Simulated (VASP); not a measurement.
# LaS (Fm-3m) in VASP: notebook

The runs below take LaS through relaxation of cell and atoms, with PBE, LDA, PBEsol.

All numbers are computed with VASP 6.6.1; they aren't measurements. Logs are shortened: lines on timing, memory, paths and dates and some standing lists are left out, and cuts for length are marked.

**1. Starting point**

It takes space group Fm-3m (No. 225, cubic). The conventional cell has a = 5.854 Å, b = 5.854 Å, c = 5.854 Å, α = 90.00°, β = 90.00°, γ = 90.00°. Around La (site symmetry m-3m) lie 6 S at 2.93 Å. S (site symmetry m-3m) is surrounded by 6 La at 2.93 Å.

**2. Relaxation of cell and atoms, PBE**

INCAR reads:

```
SYSTEM = LaS
ALGO = Normal
EDIFF = 1E-6
EDIFFG = -0.01
ENCUT = 300
GGA = PE
IBRION = 2
ISIF = 3
ISMEAR = 1
LASPH = .TRUE.
LCHARG = .FALSE.
LREAL = .FALSE.
LWAVE = .FALSE.
NELM = 80
NSW = 90
PREC = Accurate
SIGMA = 0.1
```

KPOINTS reads:

```
k-points
0
G
  6 6 6
  0 0 0
```

POSCAR reads:

```
LaS
1.0
    0.0000000000      2.9270000000      2.9270000000
    2.9270000000      0.0000000000      2.9270000000
    2.9270000000      2.9270000000      0.0000000000
La S
1 1
Direct
    0.0000000000      0.0000000000      0.0000000000
    0.5000000000      0.5000000000      0.5000000000
```

Potentials or basis: VASP PAW PBE potentials, release 64 (La, S).

Launch:

```bash
$ cat potpaw_PBE.64/La/POTCAR potpaw_PBE.64/S/POTCAR > POTCAR
$ mpirun -np 1 vasp_std > vasp.out
```

OUTCAR:

```text
SYSTEM = LaS
   EDIFF = 1E-6
   EDIFFG = -0.01
   ENCUT = 300
   GGA = PE
   IBRION = 2
   ISIF = 3
   ISMEAR = 1
   LASPH = .TRUE.
   LREAL = .FALSE.
   NELM = 80
   NSW = 90
   PREC = Accurate

 ion  position               nearest neighbor table
   1  0.000  0.000  0.000-   2 2.93   2 2.93   2 2.93   2 2.93   2 2.93   2 2.93
   2  0.500  0.500  0.500-   1 2.93   1 2.93   1 2.93   1 2.93   1 2.93   1 2.93

  LATTYP: Found a face centered cubic cell.
 ALAT       =     5.8540000000

  Lattice vectors:

 A1 = (   0.0000000000,   2.9270000000,   2.9270000000)
 A2 = (   2.9270000000,   0.0000000000,   2.9270000000)
 A3 = (   2.9270000000,   2.9270000000,   0.0000000000)

Analysis of symmetry for initial positions (statically):
=====================================================================
 Subroutine PRICEL returns:
 Original cell was already a primitive cell.

 Routine SETGRP: Setting up the symmetry group for a
 face centered cubic supercell.

 Subroutine GETGRP returns: Found 48 space group operations
 (whereof 48 operations were pure point group operations)
 out of a pool of 48 trial point group operations.

The static configuration has the point symmetry O_h .

Analysis of symmetry for dynamics (positions and initial velocities):
=====================================================================
 Subroutine PRICEL returns:
 Original cell was already a primitive cell.

 Routine SETGRP: Setting up the symmetry group for a
 face centered cubic supercell.

 Subroutine GETGRP returns: Found 48 space group operations
 (whereof 48 operations were pure point group operations)
 out of a pool of 48 trial point group operations.

The dynamic configuration has the point symmetry O_h .

 Subroutine INISYM returns: Found 48 space group operations
 (whereof 48 operations are pure point group operations),
 and found     1 'primitive' translations

----------------------------------------------------------------------------------------

                                     Primitive cell

  volume of cell :      50.1531

  direct lattice vectors                    reciprocal lattice vectors
     0.000000000  2.927000000  2.927000000    -0.170823369  0.170823369  0.170823369
     2.927000000  0.000000000  2.927000000     0.170823369 -0.170823369  0.170823369
     2.927000000  2.927000000  0.000000000     0.170823369  0.170823369 -0.170823369

  length of vectors
     4.139403097  4.139403097  4.139403097     0.295874754  0.295874754  0.295874754

  position of ions in fractional coordinates (direct lattice)
     0.000000000  0.000000000  0.000000000
     0.500000000  0.500000000  0.500000000

  ion indices of the primitive-cell ions
   primitive index   ion index
                 1           1
                 2           2

----------------------------------------------------------------------------------------

 KPOINTS: k-points

Automatic generation of k-mesh.
 Grid dimensions read from file:
 generate k-points for:    6    6    6

 Generating k-lattice:

  Cartesian coordinates                     Fractional coordinates (reciprocal lattice)
    -0.028470561  0.028470561  0.028470561     0.166666667  0.000000000  0.000000000
     0.028470561 -0.028470561  0.028470561     0.000000000  0.166666667  0.000000000
     0.028470561  0.028470561 -0.028470561     0.000000000  0.000000000  0.166666667

  Length of vectors
     0.049312459  0.049312459  0.049312459

  Shift w.r.t. Gamma in fractional coordinates (k-lattice)
     0.000000000  0.000000000  0.000000000

 Subroutine IBZKPT returns following result:
 ===========================================

 Found     16 irreducible k-points:

 Following reciprocal coordinates:
            Coordinates               Weight
  0.000000  0.000000  0.000000      1.000000
  0.166667  0.000000  0.000000      8.000000
  0.333333  0.000000  0.000000      8.000000
  0.500000  0.000000  0.000000      4.000000
  0.166667  0.166667  0.000000      6.000000
  0.333333  0.166667  0.000000     24.000000
[... 8 lines left out ...]
 -0.333333  0.333333  0.166667     24.000000
 -0.333333  0.500000  0.166667     12.000000
   k-points           NKPTS =     16   k-points in BZ     NKDIM =     16   number of bands    NBANDS=     12
   number of dos      NEDOS =    301   number of ions     NIONS =      2
   total plane-waves  NPLWV =  13824
   dimension x,y,z NGX =    24 NGY =   24 NGZ =   24
   dimension x,y,z NGXF=    48 NGYF=   48 NGZF=   48
   ions per type =               1   1
   NGX,Y,Z   is equivalent  to a cutoff of   9.64,  9.64,  9.64 a.u.
   NGXF,Y,Z  is equivalent  to a cutoff of  19.28, 19.28, 19.28 a.u.
 SYSTEM =  LaS
   PREC   = accura    normal or accurate (medium, high low for compatibility)
   ISTART =      0    job   : 0-new  1-cont  2-samecut
   ICHARG =      2    charge: 1-file 2-atom 10-const
   ISPIN  =      1    spin polarized calculation?
   LNONCOLLINEAR =      F non collinear calculations
   LSORBIT =      F    spin-orbit coupling
   LASPH  =      T    aspherical Exc in radial PAW
   ENCUT  =  300.0 eV  22.05 Ry    4.70 a.u.   5.85  5.85  5.85*2*pi/ulx,y,z
   NELM   =     80;   NELMIN=  2; NELMDL= -5     # of ELM steps
   EDIFF  = 0.1E-05   stopping-criterion for ELM
   LREAL  =      F    real-space projection
   EDIFFG = -.1E-01   stopping-criterion for IOM
   NSW    =     90    number of steps for IOM
   IBRION =      2    ionic relax: 0-MD 1-quasi-New 2-CG
   NFREE  =      1    steps in history (QN), initial steepest desc. (CG)
   ISIF   =      3    stress and relaxation
   ISYM   =      2    0-nonsym 1-usesym 2-fastsym
   POTIM  = 0.5000    time-step for ionic-motion
   TEBEG  =    0.0;   TEEND  =   0.0 temperature during run
   PSTRESS=    0.0 pullay stress
   NELECT =      17.0000    total number of electrons
   NUPDOWN=      -1.0000    fix difference up-down
   EMIN   =  10.00;   EMAX   =-10.00  energy-range for DOS
   EFERMI =   0.00;   METHOD = LEGACY
   ISMEAR =     1;   SIGMA  =   0.10  broadening in eV -4-tet -1-fermi 0-gaus
   EFERMI_NEDOS =   21; number of points for ismear=-14 and -15
   IALGO  =     38    algorithm
   IMIX   =      4    mixing-type and parameters
     AMIX     =   0.40;   BMIX     =  1.00
     AMIX_MAG =   1.60;   BMIX_MAG =  1.00
  volume/ion in A,a.u.               =      25.08       169.23
  Fermi-wavevector in a.u.,A,eV,Ry     =   1.141454  2.157035 17.727265  1.302917
  Thomas-Fermi vector in A             =   2.278154
   LORBIT       =      0    0 simple, 1 ext, 2 COOP (PROOUT), +10 PAW based schemes
   GGA     = PE    functional components
   LHFCALC =     F    Hartree Fock is set to
   AEXX    =    0.0000 exact exchange contribution
   IVDW    =     0    specifies the selected vdW correction
   LEPSILON=     F    determine dielectric tensor
   LRPA    =     F    only Hartree local field effects (RPA)
 conjugate gradient relaxation of ions
 non-spin polarized calculation
 Methfessel and Paxton  Order N= 1 SIGMA  =   0.10
  energy-cutoff  :      300.00
  volume of cell :       50.15
 maximum number of plane-waves:       609
   NGX = 11   NGY = 11   NGZ = 11

--------------------------------------- Ionic step        1  -------------------------------------------

 number of electron      17.0000004 magnetization

 Free energy of the ion-electron system (eV)
  ---------------------------------------------------
  ext. energy  EPLUGINS =         0.00000000
  ---------------------------------------------------
  free energy    TOTEN  =       -13.36423980 eV

  energy without entropy =      -13.36222122  energy(sigma->0) =      -13.36356694

------------------------ aborting loop because EDIFF is reached ----------------------------------------

  FORCE on cell =-STRESS in cart. coord.  units (eV):
  Direction    XX          YY          ZZ          XY          YZ          ZX
  --------------------------------------------------------------------------------------
  -------------------------------------------------------------------------------------
  Total        0.2184167      0.2184167      0.2184167     -0.0000000     -0.0000000      0.0000000
  in kB        6.9774738      6.9774738      6.9774738     -0.0000000     -0.0000000      0.0000000
  external PRESSURE =       6.9774738 kB  Pullay stress =       0.0000000 kB

 VOLUME and BASIS-vectors are now :
 -----------------------------------------------------------------------------
  energy-cutoff  :      300.00
  volume of cell :       50.15
      direct lattice vectors                 reciprocal lattice vectors
     0.000000000  2.927000000  2.927000000    -0.170823369  0.170823369  0.170823369
     2.927000000  0.000000000  2.927000000     0.170823369 -0.170823369  0.170823369
     2.927000000  2.927000000  0.000000000     0.170823369  0.170823369 -0.170823369
[... 37 lines left out ...]
 POSITION                                       TOTAL-FORCE (eV/Angst)
 -----------------------------------------------------------------------------------
      2.94242      2.94242     -0.00000         0.000000      0.000000      0.000000
      2.94242      2.94242      2.94242         0.000000      0.000000     -0.000000
 -----------------------------------------------------------------------------------
    total drift:                                0.000000     -0.000000     -0.000000

  FREE ENERGIE OF THE ION-ELECTRON SYSTEM (eV)
  ---------------------------------------------------
  free  energy   TOTEN  =       -13.3643486245 eV

  energy  without entropy=      -13.3623875204  energy(sigma->0) =      -13.36369492

--------------------------------------- Ionic step        3  -------------------------------------------

 number of electron      17.0000004 magnetization

 Free energy of the ion-electron system (eV)
  ---------------------------------------------------
  ext. energy  EPLUGINS =         0.00000000
  ---------------------------------------------------
  free energy    TOTEN  =       -13.36511287 eV

  energy without entropy =      -13.36312448  energy(sigma->0) =      -13.36445008

 E-fermi :   8.9861     XC(G=0): -10.0457

 val. band max:        8.5299752536   @ k =   0.5000   0.3333   0.1667
 cond. band min:       8.9889224586   @ k =   0.1667   0.0000   0.0000
 fundamental gap:      0.4589472050
 Fermi energy:         8.9860986442

 k-point     1 :       0.0000    0.0000    0.0000
  band No.  band energies     occupation
      1     -24.2713      2.00000
      2      -7.7855      2.00000
      3      -7.7855      2.00000
      4      -7.7855      2.00000
      5      -5.0670      2.00000
      6       5.5679      2.00000
      7       5.5679      2.00000
      8       5.5679      2.00000
      9       9.0504      0.12364
     10       9.0504      0.12364
     11       9.0504      0.12364
     12      10.0106     -0.00000

 k-point     2 :       0.1667    0.0000    0.0000
  band No.  band energies     occupation
      1     -24.2530      2.00000
      2      -8.1671      2.00000
      3      -7.7994      2.00000
      4      -7.7994      2.00000
      5      -4.6209      2.00000
      6       4.7666      2.00000
      7       5.0863      2.00000
      8       5.0863      2.00000
      9       8.9889      0.95223
     10       9.4204     -0.00000
     11       9.4204     -0.00000
     12      10.4376     -0.00000
[... 230 lines left out ...]
 POSITION                                       TOTAL-FORCE (eV/Angst)
 -----------------------------------------------------------------------------------
      0.00000      0.00000      0.00000        -0.000000     -0.000000     -0.000000
      2.93493      2.93493      2.93493         0.000000      0.000000      0.000000
 -----------------------------------------------------------------------------------
    total drift:                                0.000000     -0.000000     -0.000000

  FREE ENERGIE OF THE ION-ELECTRON SYSTEM (eV)
  ---------------------------------------------------
  free  energy   TOTEN  =       -13.3651128734 eV

  energy  without entropy=      -13.3631244847  energy(sigma->0) =      -13.36445008

 reached required accuracy - stopping structural energy minimisation
```

Run time: 34 s. Hardware: 1 thread of Intel Xeon Platinum 8375C at 2.90GHz (Ice Lake), shared host; peak memory 0.14 GiB.

Results:

* Free energy: -13.3651 eV
* Relaxed volume: 25.28 Å³/atom
* Relaxed cell: a = 4.151 Å, b = 4.151 Å, c = 4.151 Å, α = 60.00°, β = 60.00°, γ = 60.00°
* Space group after relaxing (to 0.05 Å): Fm-3m (No. 225)
* Energy gained by relaxing: 0.4 meV/atom
* Ionic steps: 3
* Pressure after relaxing: 0.0 GPa
* Band gap on the k mesh: none (metal or under the smearing width)

The path:
```csv
step,energy change (eV),largest force (eV/Å),pressure (GPa),volume (Å³)
1,0.0000,0.0000,0.70,50.15
2,-0.0001,0.0000,-0.63,50.95
3,-0.0009,0.0000,0.01,50.56
```

Final structure:
```cif
data_structure
_symmetry_space_group_name_H-M 'P 1'
_symmetry_Int_Tables_number 1
_cell_length_a 4.1506
_cell_length_b 4.1506
_cell_length_c 4.1506
_cell_angle_alpha 60.000
_cell_angle_beta 60.000
_cell_angle_gamma 60.000
_cell_volume 50.56
loop_
_atom_site_label
_atom_site_type_symbol
_atom_site_fract_x
_atom_site_fract_y
_atom_site_fract_z
_atom_site_occupancy
La1 La 0.00000 0.00000 0.00000 1
S1 S 0.50000 0.50000 0.50000 1
```

Caveat: the cutoff is under 1.25 times the usual one of these potentials, so pressure, stress and relaxed cells hold a basis-set (Pulay) error.

**3. Relaxation of cell and atoms, PBE**

This run uses another cell than the first one, of 25.28 Å³/atom, 1.008 times its volume.

Edit INCAR of step 2 so:

```diff
@@ -2,4 +2,4 @@
 ALGO = Normal
-EDIFF = 1E-6
-EDIFFG = -0.01
+EDIFF = 1E-7
+EDIFFG = -0.005
 ENCUT = 300
```

KPOINTS is that of step 2.

POSCAR reads:

```
LaS                                     
1.0
    0.0000000000      2.9349307480      2.9349307480
    2.9349307480     -0.0000000000      2.9349307480
    2.9349307480      2.9349307480     -0.0000000000
  La              S             
     1     1
Direct
     0.0000000000000000    0.0000000000000000    0.0000000000000000
     0.5000000000000000    0.5000000000000000    0.5000000000000000
```

Potentials or basis: VASP PAW PBE potentials, release 64 (La, S).

Launch:

```bash
$ cat potpaw_PBE.64/La/POTCAR potpaw_PBE.64/S/POTCAR > POTCAR
$ mpirun -np 1 vasp_std > vasp.out
```

Run time: 14 s. Hardware: 1 thread of Intel Xeon Platinum 8375C at 2.90GHz (Ice Lake), shared host; peak memory 0.14 GiB.

Results (log left out):

```
Free energy             : -13.3654 eV
Pressure after relaxing : 0.0 GPa
Band gap on the k mesh  : none (metal or under the smearing width)
```

Final structure:
```cif
data_structure
_symmetry_space_group_name_H-M 'P 1'
_symmetry_Int_Tables_number 1
_cell_length_a 4.1506
_cell_length_b 4.1506
_cell_length_c 4.1506
_cell_angle_alpha 60.000
_cell_angle_beta 60.000
_cell_angle_gamma 60.000
_cell_volume 50.56
loop_
_atom_site_label
_atom_site_type_symbol
_atom_site_fract_x
_atom_site_fract_y
_atom_site_fract_z
_atom_site_occupancy
La1 La 0.00000 0.00000 0.00000 1
S1 S 0.50000 0.50000 0.50000 1
```

Levels at points of the mesh, in eV from the Fermi level:
| k point | band 5 | band 6 | band 7 | band 8 | band 9 | band 10 | band 11 | band 12 |
| --- | --- | --- | --- | --- | --- | --- | --- | --- |
| (0.00, 0.00, 0.00) | -14.05 | -3.42 | -3.42 | -3.42 | 0.06 | 0.06 | 0.06 | 1.04 |
| (0.50, 0.00, 0.00) | -12.57 | -5.88 | -4.87 | -4.87 | 0.97 | 1.35 | 1.35 | 1.69 |
| (0.50, 0.50, 0.00) | -13.93 | -3.86 | -3.48 | -3.48 | -1.98 | 1.53 | 1.54 | 1.66 |

Caveat: the cutoff is under 1.25 times the usual one of these potentials, so pressure, stress and relaxed cells hold a basis-set (Pulay) error; the relaxation stopped at its first step, so nothing moved.

**4. Relaxation of cell and atoms, LDA**

INCAR reads:

```
  PREC = Accurate
  ENCUT = 600
  EDIFF = 1E-6
  ISMEAR = 1
  SIGMA = 0.1
  LREAL = F
  LASPH = T
  NELM = 80
  ALGO = Normal
  ISIF = 3
  LWAVE = F
  LCHARG = F
  IBRION = 2
  NSW = 90
  EDIFFG = -0.01
```

KPOINTS reads:

```
regular mesh
0
Gamma
  12 12 12
```

POSCAR reads:

```
LaS
1.0
    0.0000000000      2.9270000000      2.9270000000
    2.9270000000      0.0000000000      2.9270000000
    2.9270000000      2.9270000000      0.0000000000
La S
1 1
Direct
    0.0000000000      0.0000000000      0.0000000000
    0.5000000000      0.5000000000      0.5000000000
```

Potentials or basis: VASP PAW LDA potentials, release 64 (La, S).

Launch:

```bash
$ cat potpaw_LDA.64/La/POTCAR potpaw_LDA.64/S/POTCAR > POTCAR
$ mpirun -np 1 vasp_std > vasp.out
```

Run time: 82 s. Hardware: 1 thread of Intel Xeon Platinum 8559C (Emerald Rapids), shared host; peak memory 0.23 GiB.

The run converged. Its results:

| Item | Value |
| --- | --- |
| Free energy | -14.8158 eV |
| Relaxed volume | 23.98 Å³/atom |
| Relaxed cell | a = 4.078 Å, b = 4.078 Å, c = 4.078 Å, α = 60.00°, β = 60.00°, γ = 60.00° |
| Space group after relaxing (to 0.05 Å) | Fm-3m (No. 225) |
| Energy gained by relaxing | 13.9 meV/atom |
| Ionic steps | 3 |
| Pressure after relaxing | 0.0 GPa |
| Band gap on the k mesh | none (metal or under the smearing width) |

The path:
```csv
step,energy change (eV),largest force (eV/Å),pressure (GPa),volume (Å³)
1,0.0000,0.0000,-3.87,50.15
2,0.0010,0.0000,4.64,45.88
3,-0.0278,0.0000,-0.04,47.96
```

Final structure:
```
La S
1.0
     0.00000    2.88378    2.88378
     2.88378    0.00000    2.88378
     2.88378    2.88378    0.00000
La S
1 1
Direct
  0.00000 0.00000 0.00000
  0.50000 0.50000 0.50000
```

Levels at points of the mesh, in eV from the Fermi level:
| k point | band 6 | band 7 | band 8 | band 9 | band 10 | band 11 |
| --- | --- | --- | --- | --- | --- | --- |
| (0.00, 0.00, 0.00) | -3.19 | -3.19 | -3.19 | 0.18 | 0.18 | 0.18 |
| (0.50, 0.00, 0.00) | -5.82 | -4.78 | -4.78 | 1.17 | 1.55 | 1.55 |
| (0.50, 0.50, 0.00) | -3.47 | -3.18 | -3.18 | -1.98 | 1.76 | 1.77 |

(Continued in part 2 of 2.)
